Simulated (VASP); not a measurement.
# Ti3Cd in VASP: notebook, part 2 of 2

VASP 6.6.1. Earlier steps stand in the parts before.

**5. Single point, r2SCAN**

This run uses another cell than the first one, of 17.76 Å³/atom.

POSCAR

```
Ti3Cd
1.0
    4.1371723033      0.0000000000      0.0000000000
    0.0000000000      4.1371723033      0.0000000000
    0.0000000000      0.0000000000      4.1510090000
Ti Cd
3 1
Direct
    0.0000000000      0.5000000000      0.5000000000
    0.5000000000      0.0000000000      0.5000000000
    0.5000000000      0.5000000000      0.0000000000
    0.0000000000      0.0000000000      0.0000000000
```

INCAR.step1

```
ALGO     = Normal         # electronic algorithm
EDIFF    = 1E-4           # SCF threshold, eV
ENCUT    = 520            # plane-wave cutoff, eV
GGA      = PE             # functional
ISMEAR   = 1              # smearing method
LASPH    = T              # aspherical terms in the spheres
LCHARG   = F              # write CHGCAR
LREAL    = F              # projectors in reciprocal space
LWAVE    = T              # write WAVECAR
NBANDS   = 32             # bands
NELM     = 100            # most SCF steps
PREC     = Accurate       # precision mode
SIGMA    = 0.1            # smearing width, eV
```

INCAR.step2

```
ALGO     = Normal         # electronic algorithm
EDIFF    = 1E-7           # SCF threshold, eV
ENCUT    = 520            # plane-wave cutoff, eV
ISIF     = 2              # what is computed and relaxed
ISMEAR   = 1              # smearing method
ISTART   = 1            
LASPH    = T              # aspherical terms in the spheres
LCHARG   = F              # write CHGCAR
LMIXTAU  = T            
LREAL    = F              # projectors in reciprocal space
LWAVE    = F              # write WAVECAR
METAGGA  = R2SCAN         # meta-GGA
NBANDS   = 32             # bands
NELM     = 100            # most SCF steps
PREC     = Accurate       # precision mode
SIGMA    = 0.1            # smearing width, eV
```

KPOINTS

```
k-points
0
Gamma
  8 8 8
```

Potentials or basis: VASP PAW PBE potentials, release 64 (Ti_sv, Cd).

The run is started by

```console
$ cat potpaw_PBE.64/Ti_sv/POTCAR potpaw_PBE.64/Cd/POTCAR > POTCAR
$ cp INCAR.step1 INCAR
$ mpirun -np 1 vasp_std > vasp.out
$ cp INCAR.step2 INCAR
$ mpirun -np 1 vasp_std > vasp.out
```

OUTCAR:

```text
EDIFF = 1E-7
   ENCUT = 520
   ISIF = 2
   ISMEAR = 1
   ISTART = 1
   LASPH = T
   LREAL = F
   METAGGA = R2SCAN
   NELM = 100
   PREC = Accurate

 ion  position               nearest neighbor table
   1  0.000  0.500  0.500-   4 2.93   4 2.93   4 2.93   4 2.93
   2  0.500  0.000  0.500-   4 2.93   4 2.93   4 2.93   4 2.93
   3  0.500  0.500  0.000-   4 2.93   4 2.93   4 2.93   4 2.93
   4  0.000  0.000  0.000-   3 2.93   3 2.93   3 2.93   3 2.93   2 2.93   1 2.93   2 2.93   1 2.93
                             2 2.93   1 2.93   2 2.93   1 2.93

  LATTYP: Found a simple tetragonal cell.
 ALAT       =     4.1371723033
 C/A-ratio  =     1.0033444816

  Lattice vectors:

 A1 = (   4.1371723033,   0.0000000000,   0.0000000000)
 A2 = (   0.0000000000,   4.1371723033,   0.0000000000)
 A3 = (   0.0000000000,   0.0000000000,   4.1510090000)

Analysis of symmetry for initial positions (statically):
=====================================================================
 Subroutine PRICEL returns:
 Original cell was already a primitive cell.

 Routine SETGRP: Setting up the symmetry group for a
 simple tetragonal supercell.

 Subroutine GETGRP returns: Found 16 space group operations
 (whereof 16 operations were pure point group operations)
 out of a pool of 16 trial point group operations.

The static configuration has the point symmetry D_4h.

Analysis of symmetry for dynamics (positions and initial velocities):
=====================================================================
 Subroutine PRICEL returns:
 Original cell was already a primitive cell.

 Routine SETGRP: Setting up the symmetry group for a
 simple tetragonal supercell.

 Subroutine GETGRP returns: Found 16 space group operations
 (whereof 16 operations were pure point group operations)
 out of a pool of 16 trial point group operations.

The dynamic configuration has the point symmetry D_4h.

 Subroutine INISYM returns: Found 16 space group operations
 (whereof 16 operations are pure point group operations),
 and found     1 'primitive' translations

----------------------------------------------------------------------------------------

                                     Primitive cell

  volume of cell :      71.0495

  direct lattice vectors                    reciprocal lattice vectors
     4.137172303  0.000000000  0.000000000     0.241710987  0.000000000  0.000000000
     0.000000000  4.137172303  0.000000000     0.000000000  0.241710987  0.000000000
     0.000000000  0.000000000  4.151009000     0.000000000  0.000000000  0.240905284

  length of vectors
     4.137172303  4.137172303  4.151009000     0.241710987  0.241710987  0.240905284

  position of ions in fractional coordinates (direct lattice)
     0.000000000  0.500000000  0.500000000
     0.500000000  0.000000000  0.500000000
     0.500000000  0.500000000  0.000000000
     0.000000000  0.000000000  0.000000000

  ion indices of the primitive-cell ions
   primitive index   ion index
                 1           1
                 2           2
                 3           3
                 4           4

----------------------------------------------------------------------------------------

 KPOINTS: k-points

Automatic generation of k-mesh.
 Grid dimensions read from file:
 generate k-points for:    8    8    8

 Generating k-lattice:

  Cartesian coordinates                     Fractional coordinates (reciprocal lattice)
     0.030213873  0.000000000  0.000000000     0.125000000  0.000000000  0.000000000
     0.000000000  0.030213873  0.000000000     0.000000000  0.125000000  0.000000000
     0.000000000  0.000000000  0.030113160     0.000000000  0.000000000  0.125000000

  Length of vectors
     0.030213873  0.030213873  0.030113160

  Shift w.r.t. Gamma in fractional coordinates (k-lattice)
     0.000000000  0.000000000  0.000000000

 Subroutine IBZKPT returns following result:
 ===========================================

 Found     75 irreducible k-points:

 Following reciprocal coordinates:
            Coordinates               Weight
  0.000000  0.000000  0.000000      1.000000
  0.125000  0.000000  0.000000      4.000000
  0.250000  0.000000  0.000000      4.000000
  0.375000  0.000000  0.000000      4.000000
  0.500000  0.000000  0.000000      2.000000
  0.125000  0.125000  0.000000      4.000000
[... 16 lines left out ...]
  0.375000  0.125000  0.125000     16.000000
  0.500000  0.125000  0.125000      8.000000
 [... further k-points ...]
   k-points           NKPTS =     75   k-points in BZ     NKDIM =     75   number of bands    NBANDS=     32
   number of dos      NEDOS =    301   number of ions     NIONS =      4
   total plane-waves  NPLWV =  32768
   dimension x,y,z NGX =    32 NGY =   32 NGZ =   32
   dimension x,y,z NGXF=    64 NGYF=   64 NGZF=   64
   ions per type =               3   1
   NGX,Y,Z   is equivalent  to a cutoff of  12.86, 12.86, 12.82 a.u.
   NGXF,Y,Z  is equivalent  to a cutoff of  25.72, 25.72, 25.63 a.u.
 SYSTEM =  unknown system
   PREC   = accura    normal or accurate (medium, high low for compatibility)
   ISTART =      1    job   : 0-new  1-cont  2-samecut
   ICHARG =      0    charge: 1-file 2-atom 10-const
   ISPIN  =      1    spin polarized calculation?
   LNONCOLLINEAR =      F non collinear calculations
   LSORBIT =      F    spin-orbit coupling
   LASPH  =      T    aspherical Exc in radial PAW
   ENCUT  =  520.0 eV  38.22 Ry    6.18 a.u.   7.69  7.69  7.72*2*pi/ulx,y,z
   NELM   =    100;   NELMIN=  2; NELMDL=  0     # of ELM steps
   EDIFF  = 0.1E-06   stopping-criterion for ELM
   LREAL  =      F    real-space projection
   EDIFFG = 0.1E-05   stopping-criterion for IOM
   NSW    =      0    number of steps for IOM
   IBRION =     -1    ionic relax: 0-MD 1-quasi-New 2-CG
   NFREE  =      0    steps in history (QN), initial steepest desc. (CG)
   ISIF   =      2    stress and relaxation
   ISYM   =      2    0-nonsym 1-usesym 2-fastsym
   POTIM  = 0.5000    time-step for ionic-motion
   TEBEG  =    0.0;   TEEND  =   0.0 temperature during run
   PSTRESS=    0.0 pullay stress
   NELECT =      48.0000    total number of electrons
   NUPDOWN=      -1.0000    fix difference up-down
   EMIN   =  10.00;   EMAX   =-10.00  energy-range for DOS
   EFERMI =   0.00;   METHOD = LEGACY
   ISMEAR =     1;   SIGMA  =   0.10  broadening in eV -4-tet -1-fermi 0-gaus
   EFERMI_NEDOS =   21; number of points for ismear=-14 and -15
   IALGO  =     38    algorithm
   IMIX   =      4    mixing-type and parameters
     AMIX     =   0.40;   BMIX     =  1.00
     AMIX_MAG =   1.60;   BMIX_MAG =  1.00
  volume/ion in A,a.u.               =      17.76       119.87
  Fermi-wavevector in a.u.,A,eV,Ry     =   1.436487  2.714566 28.075541  2.063494
  Thomas-Fermi vector in A             =   2.555670
   LORBIT       =      0    0 simple, 1 ext, 2 COOP (PROOUT), +10 PAW based schemes
   METAGGA = R2SCAN    functional components
   LHFCALC =     F    Hartree Fock is set to
   AEXX    =    0.0000 exact exchange contribution
   IVDW    =     0    specifies the selected vdW correction
   LEPSILON=     F    determine dielectric tensor
   LRPA    =     F    only Hartree local field effects (RPA)
 non-spin polarized calculation
 Methfessel and Paxton  Order N= 1 SIGMA  =   0.10
  energy-cutoff  :      520.00
  volume of cell :       71.05
 maximum number of plane-waves:      1935
 NGX is ok and might be reduce to    32
   NGX = 15   NGY = 15   NGZ = 15

 number of electron      47.9999999 magnetization

 Free energy of the ion-electron system (eV)
  ---------------------------------------------------
  ext. energy  EPLUGINS =         0.00000000
  ---------------------------------------------------
  free energy    TOTEN  =       -58.81311764 eV

  energy without entropy =      -58.81515538  energy(sigma->0) =      -58.81379689

 E-fermi :   6.8628     XC(G=0): -12.5177

 val. band max:        6.8590466845   @ k =   0.5000   0.0000   0.5000
 cond. band min:       6.8646348315   @ k =   0.2500   0.2500   0.2500
 fundamental gap:      0.0055881469
 Fermi energy:         6.8628168055

 k-point     1 :       0.0000    0.0000    0.0000
  band No.  band energies     occupation
      1     -52.2238      2.00000
      2     -52.1091      2.00000
      3     -52.1052      2.00000
      4     -27.5923      2.00000
      5     -27.5913      2.00000
      6     -27.5913      2.00000
[... 24 lines left out ...]
     31      10.0833      0.00000
     32      10.1056      0.00000
[... 774 lines left out ...]
      2     -52.1443      2.00000
      3     -52.1133      2.00000
      4     -27.5285      2.00000
      5     -27.5191      2.00000
      6     -27.4810      2.00000
[... 24 lines left out ...]
     31       9.1018      0.00000
     32       9.3731      0.00000

 [... further k-points ...]
[... 5 lines left out ...]
  --------------------------------------------------------------------------------------
  -------------------------------------------------------------------------------------
  Total        0.0237730      0.0237730     -0.1058247      0.0000000      0.0000000      0.0000000
  in kB        0.5360850      0.5360850     -2.3863644      0.0000000      0.0000000      0.0000000
  external PRESSURE =      -0.4380648 kB  Pullay stress =       0.0000000 kB

 VOLUME and BASIS-vectors are now :
 -----------------------------------------------------------------------------
  energy-cutoff  :      520.00
  volume of cell :       71.05
      direct lattice vectors                 reciprocal lattice vectors
     4.137172303  0.000000000  0.000000000     0.241710987  0.000000000  0.000000000
     0.000000000  4.137172303  0.000000000     0.000000000  0.241710987  0.000000000
     0.000000000  0.000000000  4.151009000     0.000000000  0.000000000  0.240905284

 POSITION                                       TOTAL-FORCE (eV/Angst)
 -----------------------------------------------------------------------------------
      0.00000      2.06859      2.07550         0.000000      0.000000      0.000000
      2.06859      0.00000      2.07550         0.000000      0.000000      0.000000
      2.06859      2.06859      0.00000         0.000000      0.000000      0.000000
      0.00000      0.00000      0.00000         0.000000      0.000000      0.000000
 -----------------------------------------------------------------------------------
    total drift:                                0.000000     -0.000000     -0.000000

  FREE ENERGIE OF THE ION-ELECTRON SYSTEM (eV)
  ---------------------------------------------------
  free  energy   TOTEN  =       -58.8131176429 eV

  energy  without entropy=      -58.8151553753  energy(sigma->0) =      -58.81379689
```

It took 9.5 min on 1 thread of AMD EPYC 7R13 (Zen 3), shared host; peak memory 0.26 GiB.

Results:

| Item | Value |
| --- | --- |
| Free energy | -58.8131 eV |
| Pressure | 0.0 GPa |
| Band gap on the k mesh | zero (bands 24 and 25 overlap by 0.54 eV) |

Stress tensor (GPa, compression positive):
```
 0.05  0.00  0.00
 0.00  0.05  0.00
 0.00  0.00 -0.24
```

Levels at points of the mesh, in eV from the Fermi level:
| k point | band 20 | band 21 | band 22 | band 23 | band 24 | band 25 | band 26 | band 27 | band 28 | band 29 |
| --- | --- | --- | --- | --- | --- | --- | --- | --- | --- | --- |
| (0.00, 0.00, 0.00) | -0.73 | -0.73 | -0.72 | -0.71 | -0.70 | 1.69 | 1.75 | 1.75 | 2.13 | 2.14 |
| (0.50, 0.00, 0.00) | -1.65 | -0.90 | -0.87 | -0.55 | 0.43 | 0.67 | 0.68 | 1.21 | 1.68 | 1.89 |
| (0.50, 0.50, 0.00) | -2.96 | -1.46 | -0.98 | -0.35 | -0.01 | -0.01 | 0.92 | 0.92 | 1.80 | 1.90 |
| (0.00, 0.00, 0.50) | -1.65 | -0.87 | -0.87 | -0.55 | 0.43 | 0.69 | 0.69 | 1.18 | 1.69 | 1.87 |
| (0.50, 0.00, 0.50) | -2.97 | -1.47 | -0.96 | -0.33 | -0.01 | 0.00 | 0.93 | 0.93 | 1.79 | 1.89 |
| (0.50, 0.50, 0.50) | -1.46 | -1.46 | -0.69 | -0.69 | -0.68 | 0.53 | 0.84 | 0.84 | 0.86 | 2.26 |

Caveat: the PAW data sets were made with another functional, which shifts forces and pressure a little.

**6. The runs side by side**

| cell | gap on the mesh (eV) | pressure (GPa) |
| --- | --- | --- |
| a = 4.151 Å, 4 atoms | none | -0.8 |
| a = 4.109, b = 4.109, c = 4.151 Å, 4 atoms | none | 1.5 |
| a = 4.123, b = 4.123, c = 4.151 Å, 4 atoms | none | 0.7 |
| a = 4.137, b = 4.137, c = 4.151 Å, 4 atoms | none | 0.0 |

Alike in all rows: task single point; level r2SCAN; potentials or basis VASP PAW PBE potentials, release 64 (Ti_sv, Cd); no spin polarisation; k mesh 8 × 8 × 8; cutoff (eV) 520; smearing methfessel-paxton 0.1 eV.

Caveats: the PAW data sets were made with another functional, which shifts forces and pressure a little.

Absolute energies hang on the potentials; compare differences alone.

The gap in the log of VASP goes by the Fermi energy; the results here count the filled bands.